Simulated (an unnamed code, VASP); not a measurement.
# Cross-check of MgO between VASP and the unnamed code

Aim: how closely do two programs agree when they are given the same cell, functional and k mesh? The cell comes out of the VASP series on this material, whose earlier steps may have relaxed, scaled or displaced it; both programs get it as it stands.

Program: the unnamed code. Level of theory: plane waves, with VASP 6.6.1 beside it; zone-centre phonons at PBEsol. Results are calculated unless marked as measured.

## (1) The starting structure

The structure is hexagonal, space group P-6m2 (No. 187). Conventional cell: a = 2.938 Å, b = 2.938 Å, c = 2.680 Å, α = 90.00°, β = 90.00°, γ = 120.00°. Nearest to Mg lie 6 O at 2.16 Å. O has 6 Mg at 2.16 Å nearest. Farther neighbours and most contacts between anions are not listed.

## (2) the unnamed code: zone-centre phonons, PBEsol

The unnamed code runs on its default PAW (the set named soft_2) files.

Second derivatives magnify differences that forces hide, and they need a tight electronic threshold.

The input, input.yaml:

```yaml
crystal:
  lattice:
    - [2.938020952, 0.0, 0.0]
    - [-1.469010476, 2.544400781, 0.0]
    - [0.0, 0.0, 2.67968]
  atoms:
    - { symbol: Mg, position: [0.0, 0.0, 0.0] }
    - { symbol: O, position: [0.333333333, 0.666666667, 0.5] }
hamiltonian:
  xc: pbesol
  pseudopotentials: { kind: paw }
kpoints:
  mp_grid: { grid: [16, 16, 14] }
scf:
  occupations: { method: fixed }
phonons:
  method: dfpt
  qpoints: [[0, 0, 0]]
  dielectric: true
  rigid_motions: translations
```

Started as:

```console
dft run input.yaml --threads 4 --pin off --max-ram 9216MiB --backend cpu --events-out ev --progress --plain --runs-dir out
```

Numbers of over 12 decimals in the logs are rounded to 6 here.

What it wrote:

```text
Engine: dft, aarch64-unknown-linux-gnu
Pseudopotentials: kind: paw
Pseudopotential: Mg, paw, valence charge 10, recommended cutoff 420 eV (normal), Mg.paw
Pseudopotential: O, paw, valence charge 6, recommended cutoff 420 eV (normal), O.paw
Functional definition: PBEsol
  exchange = pbesol_x
  correlation = pbesol_c
Crystal: 2 atoms, lattice volume = 20.032 Å³
Basis set: ecut = 420 eV, 393 PW (Γ), exchange–correlation on 40×40×36 points (8 copies of the dense FFT grid, shifted against one another)
Bands: 12, of which v1, the nominal top of the filled ones, is band 8 counted from 1 (7 counted from 0)
Symmetry: 12 space group operations
k-points: 962 of 3584 (irreducible under 2 space group operations, time reversal used)
Non-local potential: Mg, projectors of the file, l = 0: 3, l = 1: 2, l = 2: 1
Non-local potential: O, projectors of the file, l = 0: 2, l = 1: 2, l = 2: 1
PAW form: soft (Blöchl's): semilocal exchange-correlation on the pseudo side does not see the compensation charge
PAW frozen core: Mg, regenerated for the run's functional, and the local potential with it (the file was generated under x = pbe(κ = 0.804, μ = 0.219515), c = pbe(β = 0.066725))
PAW frozen core: O, regenerated for the run's functional, and the local potential with it (the file was generated under x = pbe(κ = 0.804, μ = 0.219515), c = pbe(β = 0.066725))
PAW one-centre angular grid: Mg, 110 points (default); XC on 64 Gauss nodes
PAW one-centre angular grid: O, 110 points (default); XC on 64 Gauss nodes
Initial density: superposition of atomic densities (neutral atoms: chi_scale 0, normalization atom), corrected by the library's trained network
Initial wavefunctions: pseudopotential atomic-orbital guess
Functional: x = pbesol(κ = 0.804, μ = 0.123457), c = pbesol(β = 0.046)
SCF iter   1: F=—  HF=-2475.192621 eV  |F-HF|=—  |Δ(HF+E_count)|=         —  Δρ=1.55e-2  dr2=4.09e-2  ethr=1.77e-3  ⟨swp⟩=4.3  Hψ=60772  notcnv=0  defer=1613
preconditioner: auto → none  [insulator: Δε(μ)=2.755 eV  Ē_g=17.398 eV  n_scr=8 (ndim 8)  ℏωp=23.5 eV  f_vac=0.000  ε∞_Penn≈2.8]
SCF iter   2: F=—  HF=-2475.183900 eV  |F-HF|=—  |Δ(HF+E_count)|=   8.72e-3  Δρ=8.53e-3  dr2=9.97e-3  ethr=2.56e-4  ⟨swp⟩=2.2  Hψ=23766  notcnv=0  defer=1924
SCF iter   3: F=—  HF=-2475.180939 eV  |F-HF|=—  |Δ(HF+E_count)|=   2.96e-3  Δρ=9.01e-4  dr2=7.32e-5  ethr=6.23e-5  ⟨swp⟩=2.0  Hψ=16103  notcnv=0  defer=1924
SCF iter   4: F=—  HF=-2475.180946 eV  |F-HF|=—  |Δ(HF+E_count)|=   7.80e-6  Δρ=1.55e-4  dr2=1.75e-6  ethr=4.57e-7  ⟨swp⟩=2.0  Hψ=18976  notcnv=0  defer=1356
SCF iter   5: F=—  HF=-2475.180948 eV  |F-HF|=—  |Δ(HF+E_count)|=   1.48e-6  Δρ=2.06e-5  dr2=3.83e-8  ethr=1.09e-8  ⟨swp⟩=2.7  Hψ=17834  notcnv=0  defer=11
SCF iter   6: F=—  HF=-2475.180948 eV  |F-HF|=—  |Δ(HF+E_count)|=   2.14e-8  Δρ=3.10e-6  dr2=6.07e-10  ethr=2.39e-10  ⟨swp⟩=2.0  Hψ=19240  notcnv=0  defer=11
SCF iter   7: F=-2475.180948 eV  HF=-2475.180948 eV  |F-HF|=4.55e-13  |Δ(HF+E_count)|=   1.15e-9  Δρ=1.03e-7  dr2=6.60e-13  ethr=1.00e-12  ⟨swp⟩=7.7  Hψ=62915  notcnv=0
SCF 1 converged in 7 iterations: F = -2475.180948 eV  dr2 = 6.60e-13
  greatest PAW one-centre occupation: 1.000 electrons in one spin orbital (limit 2), on the Mg atom at site 0 (counted from 0), in its partial waves of l = 0
NSCF: frozen V_eff on 2 k-points
DFPT response loops at Γ: preconditioner auto → none (the input reference at scf.mixing.eps_inf says where Resta's filter doesn't serve); β = 0.50; Broyden in place of MSR1
── the response to a field inside a basis, on 16×16×14 k-points: an SCF that follows is theirs, and a resumed run solves both again ──
Bands: 9, of which v1, the nominal top of the filled ones, is band 8 counted from 1 (7 counted from 0)
k-points: 504 of 3584 (irreducible under 4 space group operations, time reversal used)
Initial density: handed on by an earlier stage of this run
Initial wavefunctions: pseudopotential atomic-orbital guess (no wavefunctions were taken with the density)
Eigensolver: Dense (504 Hₖ)
SCF iter   1: F=—  HF=-2475.184432 eV  |F-HF|=—  |Δ(HF+E_count)|=         —  Δρ=7.84e-4  dr2=1.76e-5  ethr=1.00e-1
preconditioner: auto → none  [insulator: Δε(μ)=3.145 eV  Ē_g=12.357 eV  n_scr=8 (ndim 8)  ℏωp=23.5 eV  f_vac=0.000  ε∞_Penn≈4.6]
SCF iter   2: F=—  HF=-2475.184441 eV  |F-HF|=—  |Δ(HF+E_count)|=   8.57e-6  Δρ=3.62e-4  dr2=6.44e-6  ethr=1.10e-7
SCF iter   3: F=—  HF=-2475.184444 eV  |F-HF|=—  |Δ(HF+E_count)|=   3.05e-6  Δρ=1.75e-4  dr2=1.38e-6  ethr=4.02e-8
SCF iter   4: F=-2475.184444 eV  HF=-2475.184444 eV  |F-HF|=7.67e-9  |Δ(HF+E_count)|=   5.16e-7  Δρ=1.26e-5  dr2=8.75e-9  ethr=8.64e-9
SCF 1 converged in 4 iterations: F = -2475.184444 eV  dr2 = 8.75e-9
DFPT response loops at Γ: mixed as the last ones told, above
SCF converged after 7 iterations
Free energy (F): -2475.180948 eV
Harris-Foulkes:  -2475.180948 eV  (|F-HF|=4.55e-13)
Internal energy: -2475.180948 eV  (E = F + TS)
E sigma→0 (E₀):  -2475.180948 eV
Fermi energy:    7.796692 eV
--- Per-component energies (eV) ---
  E_band       = -305.823425
  E_kinetic    = 253.499095
  E_local      = -1658.189716  (includes V_loc(G=0)·N_el)
  E_nonlocal   = 143.775688
  E_hartree    = 574.932827
  E_xc         = -103.392508
  E_vxc        = -133.194081  (∫ρ·V_xc dr)
  E_paw        = -433.127073  (= ΣΔE_a)
  E_vpaw       = -61.582486  (= ΣTr[D̂ρ^β])
  E_aug_tail   = 0.002428  (compensation charges beyond the density's cutoff)
  E_ewald      = -1252.775838
  E_core_change = 0.094150  (= ΣΔE_core)
  E_smearing   = -0.000000  (= −TS)
  E_closure    = -0.000000  (closes the sum)
  Σ components = -2475.180948   (vs F -2475.180948, Δ=0.00e0)
--- Band table (eV; the first three rows and the last of 962) ---
  k-point 0: bands = [... 4 lower, -9.5659, 7.1934, 7.1934, 7.3945, 10.7219, 19.5256, 23.2706, 23.2706]
  k-point 1: bands = [... 4 lower, -9.5182, 6.9677, 7.2170, 7.2170, 11.0578, 19.5833, 23.3366, 23.3366]
  k-point 2: bands = [... 4 lower, -9.3810, 6.0259, 7.2841, 7.2841, 11.7730, 19.6533, 23.5329, 23.5329]
  k-point 961: bands = [... 4 lower, -7.7432, 4.0275, 4.9662, 6.1756, 14.0486, 19.3641, 20.5705, 21.8484]
--- Phonons (Γ-DFPT): 4 representative perturbations + reference, on 962 of 3584 k-points (Σ response iterations 14) ---
  k mesh reduced under 2 symmetry operations, with k and −k counted as one. Each operation leaves every solved perturbation unchanged. A smaller set is not considered because the run solves the response to a homogeneous field
  ASR residual: 5.461e-5 → 0.000e0 eV/Å²; symmetrization residual: 2.928e-6 eV/Å²
  ASR residual per site (eV/Å²): 1.33e-5 5.46e-5
  Γ frequencies (cm⁻¹): 0.00 0.00 0.00 304.87 304.87 306.88
  ε∞ (high-frequency dielectric tensor):
        3.493002     0.000000     0.000000
       -0.000000     3.493002     0.000000
        0.000000     0.000000     3.574872
  ε⁰ (static dielectric tensor: ions relaxed, cell fixed):
       14.358171     0.000000     0.000000
        0.000000    14.358171     0.000000
        0.000000     0.000000    15.666103
  ε⁰ − ε∞ (ionic part):
       10.865169     0.000000     0.000000
        0.000000    10.865169     0.000000
        0.000000     0.000000    12.091231
  softest optical mode at Γ: 304.87 cm⁻¹; the repairs (sum rule, projections) moved no ω² at Γ by more than (1.11 cm⁻¹)²
  Born effective charges Z* (e; rows j = field, columns β = displacement):
    site 0:
         1.99161    0.00000    0.00000
         0.00000    1.99161    0.00000
         0.00000    0.00000    2.11484
    site 1:
        -1.99161   -0.00000    0.00000
        -0.00000   -1.99161    0.00000
         0.00000    0.00000   -2.11484
  Z* charge neutrality: 1.203e-3 e pre-enforcement
  solved inside a basis spanned on kpoints, on 16×16×14 k-points, its susceptibility summed on 20×20×18: ε∞ is read to err by 8.4e-3, Z* by 1.2e-2 e (field_mesh: kpoints solves on kpoints); Z* is corrected for what the basis lacks
  optical modes at Γ without the LO–TO term, one row a degenerate level:
      ω (cm⁻¹)  modes    IR ((D/Å)²/amu)
        304.87      2            18.9698
        306.88      1            10.6949
  optical modes at Γ + LO–TO along q̂ = [1.0000, 0.0000, 0.0000]:
      ω (cm⁻¹)  modes    IR ((D/Å)²/amu)
        304.87      1             9.4849
        306.88      1            10.6949
        618.11      1             9.4849
  optical modes at Γ + LO–TO along q̂ = [0.0000, 1.0000, 0.0000]:
      ω (cm⁻¹)  modes    IR ((D/Å)²/amu)
        304.87      1             9.4849
        306.88      1            10.6949
        618.11      1             9.4849
  optical modes at Γ + LO–TO along q̂ = [0.0000, 0.0000, 1.0000]:
      ω (cm⁻¹)  modes    IR ((D/Å)²/amu)
        304.87      2            18.9698
        642.42      1            10.6949
--- Phonons (arbitrary-q DFPT): 1 explicit q-point ---
  q = [0, 0, 0] (of the zone-centre solve; hermiticity 1.75e-6, symmetrization 1.22e-7): -0.00 0.00 0.00 304.87 304.87 306.88
  sum rule: each row above includes the acoustic sum rule's correction from the zone centre's row sums; it moved no ω² by more than (0.96 cm⁻¹)²
```

The job ended after 59 s (4 threads of Arm Neoverse V1, shared host; peak memory 1.4 GiB).

(Continued in part 2 of 2.)

[Lines on the potential files, build, host, timing and source positions are cut from VASP's logs without a mark.]

[Logs are printed without paths, hosts, clocks, repeated set-up lines and the standing remarks that a program may print on its own settings, such as how far it seeks lower states.]

[Hosts, paths, dates, database ids (printed as entryN), source tags and the programs' standing remarks are cut or masked in the printed files.]
